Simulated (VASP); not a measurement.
# VSe2 under strain, part 5 of 7

Aim: follow the pressure of VSe2 through compression, expansion and shear. All runs use PBEsol. Left out of this account: 1 further run (fields: a reference on another mesh). The start is a computed cell from the Materials Project.

VASP 6.6.1; PBEsol, spin-polarised from a ferromagnetic start (one magnetic atom a cell); plane waves and PAW (V_sv, Se).

Still holding for the runs below: The cell holds one magnetic atom, so no antiferromagnetic order fits into it. Spin-orbit coupling is off here; it would split degenerate levels.

So far, pressure (GPa): step 2 (bands, cell as listed) -4.90; step 3 (cell volume +4.0 %) -7.30; step 4 (cell volume +8.0 %) -9.02; step 5 (bands, sheared, principal strains -2.4, -0.3, +2.8 %) -4.74.

## 6. Bands, volume times 0.96

The cell is compressed evenly, with fractional positions held.

Contents of INCAR:

```
SYSTEM = VSe2
PREC = Accurate
ENCUT = 400
EDIFF = 1E-06
NELM = 100
ISMEAR = -1
SIGMA = 0.05
LREAL = .FALSE.
ALGO = Normal
GGA = PS
NBANDS = 29
ISPIN = 2
MAGMOM = 2 0 0
LASPH = .TRUE.
LMAXMIX = 4
LORBIT = 11
LWAVE = .FALSE.
LCHARG = .FALSE.
KPAR = 4
```

Contents of POSCAR:

```
VSe2
1.0
    3.3800020691      0.0000000000      0.0000000000
   -1.6900010345      2.9271676566      0.0000000000
    0.0000000000      0.0000000000      6.2638903883
V Se
1 2
Direct
    0.0000000000      0.0000000000      0.0000000000
    0.6666666700      0.3333333300      0.7587290600
    0.3333333300      0.6666666700      0.2412709400
```

Contents of KPOINTS:

```
Automatic mesh
0
Gamma
10 10 5
0 0 0
```

Contents of KPOINTS_OPT:

```
Line mode
16
Line-mode
Reciprocal
  0.00000000   0.00000000   0.00000000 GAMMA
  0.50000000   0.00000000   0.00000000 M

  0.50000000   0.00000000   0.00000000 M
  0.33333333   0.33333333   0.00000000 K

  0.33333333   0.33333333   0.00000000 K
  0.00000000   0.00000000   0.00000000 GAMMA

  0.00000000   0.00000000   0.00000000 GAMMA
  0.00000000   0.00000000   0.50000000 A

  0.00000000   0.00000000   0.50000000 A
  0.50000000   0.00000000   0.50000000 L

  0.50000000   0.00000000   0.50000000 L
  0.33333333   0.33333333   0.50000000 H

  0.33333333   0.33333333   0.50000000 H
  0.00000000   0.00000000   0.50000000 A

  0.50000000   0.00000000   0.50000000 L
  0.50000000   0.00000000   0.00000000 M

  0.33333333   0.33333333   0.00000000 K
  0.33333333   0.33333333   0.50000000 H
```

PAW data sets: V_sv and Se (PBE family, release 64).

The run is started by

```
mpirun -np 4 vasp_std
```

The log of the run:

```text
[... set-up lines as in an earlier step ...]
 entering main loop
       N       E                     dE             d eps       ncg     rms          rms(c)
DAV:   1     0.171743550786E+03    0.17174E+03   -0.97540E+03  6888   0.663E+02
DAV:   2    -0.137466132207E+02   -0.18549E+03   -0.17737E+03  7363   0.221E+02
DAV:   3    -0.219911170218E+02   -0.82445E+01   -0.81702E+01  8112   0.479E+01
DAV:   4    -0.220469496129E+02   -0.55833E-01   -0.55815E-01  7631   0.426E+00
DAV:   5    -0.220472475795E+02   -0.29797E-03   -0.29796E-03  7865   0.336E-01    0.220E+01
DAV:   6    -0.246245337089E+02   -0.25773E+01   -0.51807E+01  7390   0.339E+01    0.244E+01
DAV:   7    -0.204096823753E+02    0.42149E+01   -0.77273E+01  7847   0.373E+01    0.104E+01
DAV:   8    -0.195428514591E+02    0.86683E+00   -0.21256E+00  7632   0.727E+00    0.409E+00
DAV:   9    -0.194601681126E+02    0.82683E-01   -0.29440E-01  7828   0.252E+00    0.123E+00
DAV:  10    -0.194539768637E+02    0.61912E-02   -0.40073E-02  7647   0.939E-01    0.627E-01
DAV:  11    -0.194540485605E+02   -0.71697E-04   -0.11114E-02  7158   0.397E-01    0.155E-01
DAV:  12    -0.194543438251E+02   -0.29526E-03   -0.77164E-04  7687   0.118E-01    0.127E-01
DAV:  13    -0.194545512369E+02   -0.20741E-03   -0.36764E-04  7527   0.678E-02    0.833E-02
DAV:  14    -0.194546948597E+02   -0.14362E-03   -0.48857E-04  7500   0.685E-02    0.357E-02
DAV:  15    -0.194547102962E+02   -0.15437E-04   -0.74865E-05  7698   0.334E-02    0.184E-02
DAV:  16    -0.194547149824E+02   -0.46862E-05   -0.20375E-05  7402   0.130E-02    0.609E-03
DAV:  17    -0.194547152280E+02   -0.24553E-06   -0.17162E-06  5454   0.488E-03
   1 F= -.19454715E+02 E0= -.19448371E+02  d E =-.126880E-01  mag=     0.6440
 Start KPOINTS_OPT (optional k-point list driver)
k-point batch [1-58\144]
       N       E                     dE             ncg
DAV:   1    -0.794094823987E+04   -0.34984E+05     7008
DAV:   2    -0.184614107482E+05   -0.10520E+05     7437
DAV:   3    -0.188945554181E+05   -0.43314E+03     7956
DAV:   4    -0.188975838866E+05   -0.30285E+01     7824
DAV:   5    -0.188976016318E+05   -0.17745E-01     7660
DAV:   6    -0.188976018487E+05   -0.21688E-03     7950
DAV:   7    -0.188976018520E+05   -0.32908E-05     6253
DAV:   8    -0.188976018522E+05   -0.24099E-06     5404
[...]
k-point batch [117-144\144]
       N       E                     dE             ncg
DAV:   1     0.157799104919E+05   -0.27607E+05     3464
DAV:   2     0.110239202008E+05   -0.47560E+04     3613
DAV:   3     0.108238134942E+05   -0.20011E+03     3823
DAV:   4     0.108225531120E+05   -0.12604E+01     3684
DAV:   5     0.108225458351E+05   -0.72768E-02     3768
DAV:   6     0.108225457466E+05   -0.88484E-04     3754
DAV:   7     0.108225457453E+05   -0.13441E-05     3046
DAV:   8     0.108225457452E+05   -0.11220E-06     2552
```

Run time: 37 s. Hardware: 4 MPI ranks of Intel Xeon 6975P-C (Granite Rapids), shared host; peak memory 1.2 GiB; 2.1 min of CPU time.

OUTCAR, selected parts (step 6):

```text
   ENCUT  =  400.0 eV  29.40 Ry    5.42 a.u.   5.51  5.51 10.21*2*pi/ulx,y,z

   NELECT =      25.0000    total number of electrons

 E-fermi :   4.9600

 spin component 1
 k-point     1 :       0.0000    0.0000    0.0000
  band No.  band energies     occupation
    ...
      9       2.2718      1.00000
     10       4.4562      0.99996
     11       4.4562      0.99996
     12       4.4739      0.99994
     13       4.5867      0.99943
     14       5.6895      0.00000
     15       5.6895      0.00000
     16       8.1691      0.00000
     17       8.1691      0.00000
     18      10.8108      0.00000
    ...

 k-point     2 :       0.1000    0.0000    0.0000
  band No.  band energies     occupation
    ...
      9       2.3130      1.00000
     10       3.9175      1.00000
     11       4.2020      1.00000
     12       4.5208      0.99985
     13       4.6089      0.99911
     14       5.4774      0.00003
     15       5.8104      0.00000
     16       7.6461      0.00000
     17       8.0694      0.00000
     18      11.3559      0.00000
    ...

  Total       -1.3017801     -1.3017801      0.5236865     -0.0000000      0.0000000      0.0000000
  in kB      -33.6542187    -33.6542187     13.5385835     -0.0000000      0.0000000      0.0000000
  external PRESSURE =     -17.9232846 kB  Pullay stress =       0.0000000 kB

 POSITION                                       TOTAL-FORCE (eV/Angst)
 -----------------------------------------------------------------------------------
      0.00000      0.00000      0.00000        -0.000000      0.000000      0.000000
      1.69000      0.97572      4.75260         0.000000     -0.000000     -0.355728
     -0.00000      1.95145      1.51129        -0.000000      0.000000      0.355728
 -----------------------------------------------------------------------------------
    total drift:                               -0.000000     -0.000000     -0.000000

  FREE ENERGIE OF THE ION-ELECTRON SYSTEM (eV)
  ---------------------------------------------------
  free  energy   TOTEN  =       -19.4547152280 eV

  energy  without entropy=      -19.4420272121  energy(sigma->0) =      -19.44837122

 magnetization (x)
# of ion       s       p       d       tot
------------------------------------------
    1        0.010   0.005   0.645   0.661
    2       -0.000  -0.040   0.004  -0.036
    3       -0.000  -0.040   0.004  -0.036
--------------------------------------------------
tot          0.010  -0.074   0.654   0.589

[... 3 parts as in an earlier step ...]

[... 18 further parts left out ...]
```

This step gave:

```
irreducible k-points                              : 58
symmetry operations                               : 12
free energy (TOTEN)                               : -19.45 eV
energy at zero smearing                           : -19.45 eV
Fermi energy                                      : 4.96 eV
pressure                                          : -1.792 GPa
moment of the cell, from the last line of the log : 0.644 μB
```

Spin moment in the PAW sphere by atom:

| atom | spin moment in the PAW sphere (μB) |
| --- | --- |
| V1 | 0.661 |
| Se2 | -0.036 |
| Se3 | -0.036 |

Spin up. The electronic bands at the labelled points (eV, zero at the Fermi level; # counts the bands kept):

| point | #4 | #5 | #6 | #7 | #8 | #9 | #10 | #11 |
| --- | --- | --- | --- | --- | --- | --- | --- | --- |
| Γ | -0.50 | -0.50 | -0.49 | -0.37 | 0.73 | 0.73 | 3.21 | 3.21 |
| 0.47 of the way | -2.56 | -1.27 | -0.90 | -0.57 | 0.54 | 0.82 | 2.44 | 3.01 |
| M | -2.85 | -2.76 | -1.31 | -0.78 | 0.34 | 0.81 | 2.66 | 3.16 |
| 0.53 of the way | -3.16 | -2.85 | -2.66 | 0.09 | 0.49 | 0.74 | 2.10 | 2.50 |
| K | -3.05 | -2.92 | -2.92 | 0.25 | 0.70 | 0.70 | 1.98 | 1.98 |
| 0.47 of the way | -2.71 | -2.40 | -1.30 | -0.33 | 0.68 | 0.84 | 1.93 | 3.08 |
| Γ | -0.50 | -0.50 | -0.49 | -0.37 | 0.73 | 0.73 | 3.21 | 3.21 |
| 0.47 of the way | -1.68 | -0.51 | -0.51 | 0.14 | 0.68 | 0.68 | 3.29 | 3.29 |
| A | -2.67 | -0.51 | -0.51 | 0.28 | 0.62 | 0.62 | 3.38 | 3.38 |
| 0.53 of the way | -2.59 | -1.78 | -1.30 | -0.58 | 0.84 | 0.92 | 1.97 | 2.82 |
| L | -2.85 | -1.74 | -1.10 | -1.06 | 0.34 | 0.79 | 2.80 | 3.33 |
| 0.53 of the way | -3.20 | -2.60 | -2.14 | -0.19 | 0.46 | 0.63 | 2.25 | 3.22 |
| H | -3.50 | -2.61 | -2.61 | 0.25 | 0.39 | 0.39 | 2.69 | 2.69 |
| 0.53 of the way | -2.45 | -2.25 | -1.55 | -0.20 | 0.50 | 1.08 | 2.18 | 2.26 |
| A | -2.67 | -0.51 | -0.51 | 0.28 | 0.62 | 0.62 | 3.38 | 3.38 |
| jump to L | -2.85 | -1.74 | -1.10 | -1.06 | 0.34 | 0.79 | 2.80 | 3.33 |
| 0.53 of the way | -2.80 | -2.36 | -1.22 | -0.85 | 0.34 | 0.80 | 2.93 | 3.00 |
| M | -2.85 | -2.76 | -1.31 | -0.78 | 0.34 | 0.81 | 2.66 | 3.16 |
| jump to K | -3.05 | -2.92 | -2.92 | 0.25 | 0.70 | 0.70 | 1.98 | 1.98 |
| 0.53 of the way | -3.28 | -2.74 | -2.74 | 0.25 | 0.51 | 0.51 | 2.36 | 2.36 |
| H | -3.50 | -2.61 | -2.61 | 0.25 | 0.39 | 0.39 | 2.69 | 2.69 |

Of the projections kept (V, Se), the largest for each band there; the rest of the weight can lie on other orbitals:

| point | #4 | #5 | #6 | #7 | #8 | #9 | #10 | #11 |
| --- | --- | --- | --- | --- | --- | --- | --- | --- |
| Γ | V 0.97 | V 0.97 | Se 0.96 | V 0.92 | Se 0.97 | Se 0.97 | Se 0.53 | Se 0.53 |
| M | Se 0.90 | V 0.58 | Se 0.91 | V 0.82 | V 1.00 | V 0.96 | V 0.80 | V 0.59 |
| K | Se 0.87 | Se 0.63 | Se 0.63 | V 0.96 | V 0.86 | V 0.86 | V 0.82 | V 0.82 |
| Γ | V 0.97 | V 0.97 | Se 0.96 | V 0.92 | Se 0.97 | Se 0.97 | Se 0.53 | Se 0.53 |
| A | V 0.66 | V 0.97 | V 0.97 | V 0.83 | Se 0.97 | Se 0.97 | Se 0.53 | Se 0.53 |
| L | V 0.56 | Se 0.91 | Se 0.91 | V 0.88 | V 1.00 | V 0.96 | V 0.62 | V 0.74 |

Spin down. The electronic bands at the labelled points (eV, zero at the Fermi level; # counts the bands kept):

| point | #3 | #4 | #5 | #6 | #7 | #8 | #9 | #10 |
| --- | --- | --- | --- | --- | --- | --- | --- | --- |
| Γ | -2.48 | -0.49 | 0.14 | 0.14 | 0.23 | 0.69 | 0.69 | 3.37 |
| 0.47 of the way | -2.88 | -2.39 | -1.00 | -0.84 | -0.02 | 1.08 | 1.22 | 2.69 |
| M | -3.12 | -2.83 | -2.57 | -1.32 | -0.26 | 1.00 | 1.49 | 2.94 |
| 0.53 of the way | -3.28 | -3.07 | -2.75 | -2.59 | 0.62 | 1.10 | 1.38 | 2.42 |
| K | -4.52 | -3.02 | -2.82 | -2.82 | 0.91 | 1.29 | 1.29 | 2.28 |
| 0.47 of the way | -3.75 | -2.59 | -2.23 | -1.20 | 0.28 | 1.23 | 1.31 | 2.19 |
| Γ | -2.48 | -0.49 | 0.14 | 0.14 | 0.23 | 0.69 | 0.69 | 3.37 |
| 0.47 of the way | -2.47 | -1.61 | 0.14 | 0.14 | 0.64 | 0.64 | 0.69 | 3.45 |
| A | -2.46 | -2.46 | 0.14 | 0.14 | 0.58 | 0.58 | 0.88 | 3.54 |
| 0.53 of the way | -3.17 | -2.42 | -1.75 | -1.07 | -0.04 | 1.28 | 1.43 | 2.30 |
| L | -3.14 | -2.67 | -1.72 | -1.10 | -0.53 | 1.00 | 1.46 | 3.06 |
| 0.53 of the way | -3.31 | -3.09 | -2.49 | -2.07 | 0.31 | 1.09 | 1.29 | 2.51 |
| H | -4.45 | -3.48 | -2.49 | -2.49 | 0.91 | 0.98 | 0.98 | 2.96 |
| 0.53 of the way | -3.12 | -2.31 | -2.04 | -1.51 | 0.44 | 0.88 | 1.63 | 2.41 |
| A | -2.46 | -2.46 | 0.14 | 0.14 | 0.58 | 0.58 | 0.88 | 3.54 |
| jump to L | -3.14 | -2.67 | -1.72 | -1.10 | -0.53 | 1.00 | 1.46 | 3.06 |
| 0.53 of the way | -3.18 | -2.62 | -2.30 | -1.22 | -0.34 | 1.00 | 1.48 | 3.21 |
| M | -3.12 | -2.83 | -2.57 | -1.32 | -0.26 | 1.00 | 1.49 | 2.94 |
| jump to K | -4.52 | -3.02 | -2.82 | -2.82 | 0.91 | 1.29 | 1.29 | 2.28 |
| 0.53 of the way | -4.60 | -3.26 | -2.63 | -2.63 | 0.91 | 1.10 | 1.10 | 2.65 |
| H | -4.45 | -3.48 | -2.49 | -2.49 | 0.91 | 0.98 | 0.98 | 2.96 |

Of the projections kept (V, Se), the largest for each band there; the rest of the weight can lie on other orbitals:

| point | #3 | #4 | #5 | #6 | #7 | #8 | #9 | #10 |
| --- | --- | --- | --- | --- | --- | --- | --- | --- |
| Γ | V 0.61 | Se 0.97 | V 0.97 | V 0.97 | V 0.92 | Se 0.97 | Se 0.97 | V 0.51 |
| M | Se 0.53 | Se 0.91 | V 0.54 | Se 0.92 | V 0.83 | V 1.00 | V 0.96 | V 0.81 |
| K | Se 0.69 | Se 0.88 | Se 0.67 | Se 0.67 | V 0.96 | V 0.87 | V 0.87 | V 0.84 |
| Γ | V 0.61 | Se 0.97 | V 0.97 | V 0.97 | V 0.92 | Se 0.97 | Se 0.97 | V 0.51 |
| A | V 0.62 | V 0.62 | V 0.97 | V 0.97 | Se 0.97 | Se 0.97 | V 0.84 | V 0.50 |
| L | Se 0.56 | V 0.52 | Se 0.91 | Se 0.91 | V 0.88 | V 1.00 | V 0.97 | V 0.66 |

Force by atom:

| atom | x (eV/Å) | y (eV/Å) | z (eV/Å) | size |
| --- | --- | --- | --- | --- |
| V1 | 0.000 | 0.000 | 0.000 | 0.000 |
| Se2 | 0.000 | 0.000 | -0.356 | 0.356 |
| Se3 | 0.000 | 0.000 | 0.356 | 0.356 |

 The pressure is -1.79 GPa.

Between step 2 and this run (cell volume -4.0 %) the value for the pressure moves from -4.90 GPa to -1.79 GPa.

(Continued in part 6 of 7.)

[Lines on the potential files, build, host, timing and source positions are cut from VASP's logs without a mark.]

[Logs are printed without paths, hosts, clocks, repeated set-up lines and the standing remarks that a program may print on its own settings, such as how far it seeks lower states.]

[Hosts, paths, dates, database ids (printed as entryN), source tags and the programs' standing remarks are cut or masked in the printed files.]

[A measured line is paired with the nearest computed mode of its activity, which favours agreement.]

[In band tables of VASP the shares of atoms and orbitals are scaled to a sum of 1 inside the atoms' spheres.]
